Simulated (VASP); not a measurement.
# Si63TeC63 (a cell with a defect) in VASP: single point with PBE

Aim: the single point of Si63TeC63 (a cell with a defect) with PBE.

All numbers are computed with VASP 6.6.1; they aren't measurements. Logs are shortened: lines on timing, memory, paths and dates and some standing lists are left out, and cuts for length are marked.

## 1. The cell of the first run

The cell holds a defect, 127 atoms: a = 12.388 Å, b = 12.388 Å, c = 12.388 Å, α = 60.00°, β = 60.00°, γ = 60.00°.

## 2. Single point, PBE

The input, INCAR:

```
SYSTEM = Si63TeC63
  PREC = Accurate
  ENCUT = 520
  EDIFF = 1E-6
  ISMEAR = 0
  SIGMA = 0.01
  LREAL = Auto
  LASPH = .True.
  NELM = 120
  ALGO = Normal
  ISIF = 2
  LWAVE = .False.
  LCHARG = .False.
  GGA = PE
  NELECT = 512.0
  NBANDS = 324
  GGA_COMPAT = .False.
```

The input, KPOINTS:

```
Automatic mesh
0
Gamma
  1 1 1
  0.25 0.25 0.25
```

The input, POSCAR:

```
Si63TeC63
1.0
    0.0000000000      8.7594100000      8.7594100000
    8.7594100000      0.0000000000      8.7594100000
    8.7594100000      8.7594100000      0.0000000000
Si C Te
63 63 1
Direct
    0.1855853980      0.1882016171      0.1885298647
    0.1849711189      0.1865819472      0.4381845363
    0.1870984998      0.1855076354      0.6889664027
    0.1849820502      0.1861692366      0.9412768678
    0.1849715491      0.4378560536      0.1869102514
    0.1893297447      0.4274610939      0.4277914280
[... 119 lines left out ...]
    0.7525539682      0.7489299089      0.7492527632
    0.3572230699      0.4647130175      0.4650049131
```

Potentials or basis: VASP PAW PBE potentials, release 64 (Si, C, Te).

On the command line:

```sh
$ cat potpaw_PBE.64/Si/POTCAR potpaw_PBE.64/C/POTCAR potpaw_PBE.64/Te/POTCAR > POTCAR
$ mpirun -np 1 vasp_std > vasp.out
```

OUTCAR:

```text
SYSTEM = Si63TeC63
   PREC = Accurate
   ENCUT = 520
   EDIFF = 1E-6
   ISMEAR = 0
   LREAL = Auto
   LASPH = .True.
   NELM = 120
   ISIF = 2
   GGA = PE
   NELECT = 512.0

 ion  position               nearest neighbor table
   1  0.186  0.188  0.189-  84 1.89  81 1.89  85 1.89  69 1.91  14 3.08   8 3.08   2 3.08   5 3.08
                             4 3.08  13 3.08  17 3.09  28 3.09  20 3.09  49 3.12  52 3.12  48 3.12
   2  0.185  0.187  0.438-  86 1.87  82 1.88  70 1.89  85 1.89   6 2.95  14 3.04   1 3.08  53 3.09
                            50 3.09  49 3.10  15 3.10  17 3.10  29 3.11  18 3.11   5 3.11   3 3.11
   3  0.187  0.186  0.689-  83 1.89  86 1.89  87 1.89  71 1.90  15 3.08  16 3.08  18 3.09  19 3.09
                            30 3.09  54 3.09  51 3.10  50 3.11   2 3.11   4 3.12   7 3.12   6 3.12
   4  0.185  0.186  0.941-  87 1.87  80 1.88  68 1.89  84 1.90   7 2.95  13 3.04   1 3.08  55 3.08
                            51 3.09  16 3.09  48 3.10  20 3.10  31 3.11  19 3.11   3 3.12   8 3.12
   5  0.185  0.438  0.187-  89 1.87  88 1.88  73 1.89  85 1.89   6 2.95   8 3.04   1 3.08  53 3.09
                            56 3.09  52 3.10  12 3.10  17 3.10  23 3.11  21 3.11   2 3.11   9 3.11
   6  0.189  0.427  0.428-  89 1.87  86 1.87  74 1.90 127 2.62   2 2.95   5 2.95  53 3.01  18 3.05
                            21 3.05   3 3.12   9 3.12
   7  0.191  0.427  0.706-  87 1.86  90 1.87  75 1.91 127 2.60   4 2.95   8 2.95  55 3.02  19 3.03
                            22 3.03   3 3.12  11 3.13
   8  0.185  0.438  0.941-  90 1.87  88 1.88  72 1.89  84 1.90   7 2.95   5 3.04   1 3.08  55 3.09
                            59 3.09  12 3.09  52 3.09  20 3.10  23 3.11  22 3.12  11 3.12   4 3.12
   9  0.187  0.689  0.186-  91 1.89  89 1.89  92 1.89  77 1.90  12 3.08  16 3.08  21 3.09  24 3.09
[... 170 lines left out ...]
 125  0.752  0.749  0.500-  42 1.89  45 1.90  57 1.90  41 1.90
 126  0.753  0.749  0.749-  42 1.89  58 1.90  43 1.90  46 1.90
 127  0.357  0.465  0.465- 105 2.36 104 2.38 101 2.38  10 2.60   7 2.60   6 2.62  25 3.23  22 3.23
                            24 3.24  19 3.24  21 3.25  18 3.25

  LATTYP: Found a face centered cubic cell.
 ALAT       =    17.5188200000

  Lattice vectors:

 A1 = (   0.0000000000,   8.7594100000,   8.7594100000)
 A2 = (   8.7594100000,   0.0000000000,   8.7594100000)
 A3 = (   8.7594100000,   8.7594100000,   0.0000000000)

Analysis of symmetry for initial positions (statically):
=====================================================================
 Subroutine PRICEL returns:
 Original cell was already a primitive cell.

 Routine SETGRP: Setting up the symmetry group for a
 face centered cubic supercell.

 Subroutine GETGRP returns: Found  1 space group operations
 (whereof  1 operations were pure point group operations)
 out of a pool of 48 trial point group operations.

The static configuration has the point symmetry C_1 .

Analysis of symmetry for dynamics (positions and initial velocities):
=====================================================================
[... 226 lines left out ...]
   EFERMI_NEDOS =   21; number of points for ismear=-14 and -15
   IALGO  =     38    algorithm
   IMIX   =      4    mixing-type and parameters
     AMIX     =   0.40;   BMIX     =  1.00
     AMIX_MAG =   1.60;   BMIX_MAG =  1.00
  volume/ion in A,a.u.               =      10.58        71.42
  Fermi-wavevector in a.u.,A,eV,Ry     =   1.186716  2.242567 19.161000  1.408294
  Thomas-Fermi vector in A             =   2.322882
   LORBIT       =      0    0 simple, 1 ext, 2 COOP (PROOUT), +10 PAW based schemes
   GGA     = PE    functional components
   LHFCALC =     F    Hartree Fock is set to
   AEXX    =    0.0000 exact exchange contribution
   IVDW    =     0    specifies the selected vdW correction
   LEPSILON=     F    determine dielectric tensor
   LRPA    =     F    only Hartree local field effects (RPA)
 non-spin polarized calculation
 Gauss-broadening in eV      SIGMA  =   0.01
  energy-cutoff  :      520.00
  volume of cell :     1344.17
 maximum number of plane-waves:     36152
 NGX is ok and might be reduce to    96
   NGX = 47   NGY = 47   NGZ = 47

 number of electron     512.0000021 magnetization

 Free energy of the ion-electron system (eV)
  ---------------------------------------------------
  ext. energy  EPLUGINS =         0.00000000
  ---------------------------------------------------
  free energy    TOTEN  =      -922.55164301 eV

  energy without entropy =     -922.55164301  energy(sigma->0) =     -922.55164301

 E-fermi :   9.5991     XC(G=0): -11.3107

 val. band max:        9.5438479074   @ k =   0.0000   0.2500   0.0000
 cond. band min:       9.6804414497   @ k =   0.0000   0.2500   0.0000
 fundamental gap:      0.1365935423
 Fermi energy:         9.5990869011

 k-point     1 :       0.2500    0.2500    0.2500
  band No.  band energies     occupation
      1      -7.2489      2.00000
      2      -6.6518      2.00000
      3      -6.2813      2.00000
      4      -6.2742      2.00000
      5      -6.2359      2.00000
      6      -6.0725      2.00000
[... 1073 lines left out ...]
    267      11.6154      0.00000
    268      11.6215      0.00000
 [bands above 268 left out]

------------------------ aborting loop because EDIFF is reached ----------------------------------------

  FORCE on cell =-STRESS in cart. coord.  units (eV):
  Direction    XX          YY          ZZ          XY          YZ          ZX
  --------------------------------------------------------------------------------------
  -------------------------------------------------------------------------------------
  Total       33.3983032     34.3728605     34.3855343      9.9809242    -10.8510938      9.9868438
  in kB       39.8089228     40.9705410     40.9856473     11.8967073    -12.9339012     11.9037633
  external PRESSURE =      40.5883704 kB  Pullay stress =       0.0000000 kB

 VOLUME and BASIS-vectors are now :
 -----------------------------------------------------------------------------
  energy-cutoff  :      520.00
  volume of cell :     1344.17
      direct lattice vectors                 reciprocal lattice vectors
     0.000000000  8.759410000  8.759410000    -0.057081470  0.057081470  0.057081470
     8.759410000  0.000000000  8.759410000     0.057081470 -0.057081470  0.057081470
     8.759410000  8.759410000  0.000000000     0.057081470  0.057081470 -0.057081470

 POSITION                                       TOTAL-FORCE (eV/Angst)
 -----------------------------------------------------------------------------------
      3.29995      3.27703      3.27415         0.013228      0.004370      0.004962
      5.47259      5.45848      3.25459         0.006855      0.048596     -0.021566
      7.65988      7.67381      3.26381         0.025561      0.020847      0.020332
      9.87576      9.86536      3.25107         0.015193      0.016655      0.022900
      5.47258      3.25747      5.45560         0.006614     -0.021760      0.051048
      7.49151      5.40562      5.40272        -0.040239      0.103302      0.105015
[... 119 lines left out ...]
     13.12320     13.15494     13.15211        -0.012349     -0.021267     -0.018028
      8.14378      7.20223      7.19968        -0.149105     -0.043167     -0.046258
 -----------------------------------------------------------------------------------
    total drift:                                0.207116     -0.058755     -0.095997

  FREE ENERGIE OF THE ION-ELECTRON SYSTEM (eV)
  ---------------------------------------------------
  free  energy   TOTEN  =      -922.5516430116 eV

  energy  without entropy=     -922.5516430116  energy(sigma->0) =     -922.55164301
```

stdout:

```text
POSCAR found type information on POSCAR SiC Te
 POSCAR found :  3 types and     127 ions
 scaLAPACK will be used
 LDA part: xc-table for (Slater+PW92), standard interpolation
 POSCAR, INCAR and KPOINTS ok, starting setup
 FFT: planning ... GRIDC
 FFT: planning ... GRID_SOFT
 FFT: planning ... GRID
 WAVECAR not read
 entering main loop
 the old and the new charge density differ
 old charge density:   510.00000 new  512.00000
    0.700E+01
```

It took 2.2 h on 1 thread of Intel Xeon Platinum 8375C at 2.90GHz (Ice Lake), shared host; peak memory 2.3 GiB.

What came out:

| Property | Result |
| --- | --- |
| Free energy | -922.5516 eV |
| Largest force | 0.170 eV/Å |

Forces in eV/Å, atoms in the order of the input:
```
Si   0.013  0.004  0.005
Si   0.007  0.049 -0.022
Si   0.026  0.021  0.020
Si   0.015  0.017  0.023
Si   0.007 -0.022  0.051
Si  -0.040  0.103  0.105
Si   0.119 -0.119 -0.019
Si  -0.023  0.001  0.029
Si   0.026  0.019  0.020
Si   0.117 -0.020 -0.117
Si  -0.038  0.004  0.003
Si   0.031  0.042  0.020
Si   0.016  0.023  0.019
Si  -0.022  0.028  0.001
Si   0.031  0.021  0.043
Si   0.026  0.041  0.042
Si   0.026  0.036  0.036
Si   0.033  0.029  0.088
Si  -0.002 -0.013  0.035
Si   0.019 -0.007  0.043
Si   0.031  0.086  0.027
Si   0.023  0.029  0.005
Si   0.023 -0.009  0.021
Si  -0.003  0.031 -0.010
Si   0.025  0.006  0.029
Si   0.023  0.033  0.035
Si   0.018  0.007  0.041
Si   0.019  0.042 -0.007
Si   0.022  0.020 -0.007
Si   0.017  0.039  0.008
Si   0.021 -0.004 -0.003
Si   0.036  0.011  0.010
Si   0.046 -0.003 -0.106
Si   0.007 -0.004  0.004
Si   0.021  0.049  0.005
Si   0.043 -0.104 -0.003
Si  -0.049  0.024  0.023
Si   0.045  0.010  0.043
Si   0.050  0.059  0.051
Si   0.008  0.003 -0.003
Si   0.044  0.042  0.011
Si   0.024  0.009  0.009
Si  -0.009  0.066 -0.012
Si   0.022  0.006  0.049
Si   0.049  0.050  0.060
Si  -0.009 -0.012  0.066
Si   0.011  0.025  0.026
Si   0.005  0.016  0.016
Si   0.018  0.003  0.028
Si   0.014  0.038  0.029
Si   0.042  0.011  0.056
Si   0.018  0.028  0.003
Si   0.014 -0.019 -0.017
Si   0.075  0.094  0.018
Si  -0.028 -0.043  0.041
Si   0.015  0.029  0.038
Si   0.074  0.016  0.092
Si  -0.047  0.027  0.027
Si   0.011  0.000  0.038
Si   0.043  0.054  0.011
Si  -0.028  0.040 -0.045
Si   0.011  0.038  0.001
Si   0.011  0.007  0.009
C   -0.027 -0.019 -0.023
C   -0.026 -0.033 -0.015
C   -0.007 -0.012  0.001
C   -0.013 -0.021 -0.030
C   -0.025 -0.013 -0.036
C   -0.003 -0.011 -0.009
C   -0.020 -0.040 -0.019
C   -0.018 -0.019 -0.031
C   -0.009  0.002 -0.011
C   -0.020 -0.020 -0.039
C   -0.012 -0.023 -0.020
C   -0.010  0.012 -0.055
C   -0.013 -0.025 -0.024
C   -0.019 -0.029 -0.023
C   -0.010 -0.057  0.015
C    0.013 -0.010 -0.013
C    0.005 -0.032 -0.035
C   -0.008 -0.028 -0.018
C   -0.018 -0.027  0.012
C   -0.032 -0.024 -0.025
C   -0.008 -0.016 -0.028
C   -0.021 -0.017 -0.020
C    0.025 -0.043 -0.057
C   -0.083  0.035 -0.023
C   -0.018  0.016 -0.031
C    0.025 -0.059 -0.040
C    0.021 -0.010 -0.001
C   -0.032 -0.022 -0.022
C   -0.085 -0.025  0.036
C    0.017  0.000 -0.008
C   -0.010 -0.016 -0.018
C   -0.019 -0.018 -0.020
C   -0.025 -0.022 -0.028
C   -0.029 -0.034 -0.056
C   -0.009 -0.018 -0.039
C   -0.025 -0.027 -0.023
C   -0.017 -0.035 -0.036
C   -0.079  0.053  0.050
C   -0.002 -0.013 -0.015
C   -0.031 -0.055 -0.035
C   -0.077  0.048  0.053
C    0.058  0.012  0.010
C   -0.030  0.016 -0.036
C   -0.009 -0.042 -0.014
C   -0.004 -0.017 -0.014
C   -0.029 -0.039  0.018
C   -0.025 -0.012 -0.011
C   -0.003 -0.015 -0.019
C   -0.026 -0.038 -0.037
C    0.026 -0.030  0.002
C   -0.008 -0.024 -0.024
C   -0.026 -0.035 -0.040
C   -0.041  0.002  0.002
C   -0.024 -0.006 -0.026
C   -0.019 -0.016 -0.018
C    0.027  0.005 -0.034
C   -0.022 -0.027 -0.007
C   -0.015  0.031  0.027
C   -0.039 -0.038 -0.020
C   -0.006 -0.022 -0.026
C   -0.020 -0.017 -0.017
C   -0.039 -0.018 -0.037
C   -0.012 -0.021 -0.018
Te  -0.149 -0.043 -0.046
```

Levels at points of the mesh, in eV from the Fermi level:
| k point | band 252 | band 253 | band 254 | band 255 | band 256 | band 257 | band 258 | band 259 | band 260 | band 261 |
| --- | --- | --- | --- | --- | --- | --- | --- | --- | --- | --- |
| (0.25, 0.25, 0.25) | -1.76 | -1.74 | -0.73 | -0.55 | -0.06 | 0.09 | 0.10 | 0.43 | 1.27 | 1.32 |

Caveat: the cell carries a net charge on a neutralising background, which shifts energy and pressure; the cell is charged against a uniform background, so pressure and absolute levels hang on convention; spin-orbit coupling is left out, which moves the levels of the heavy elements.
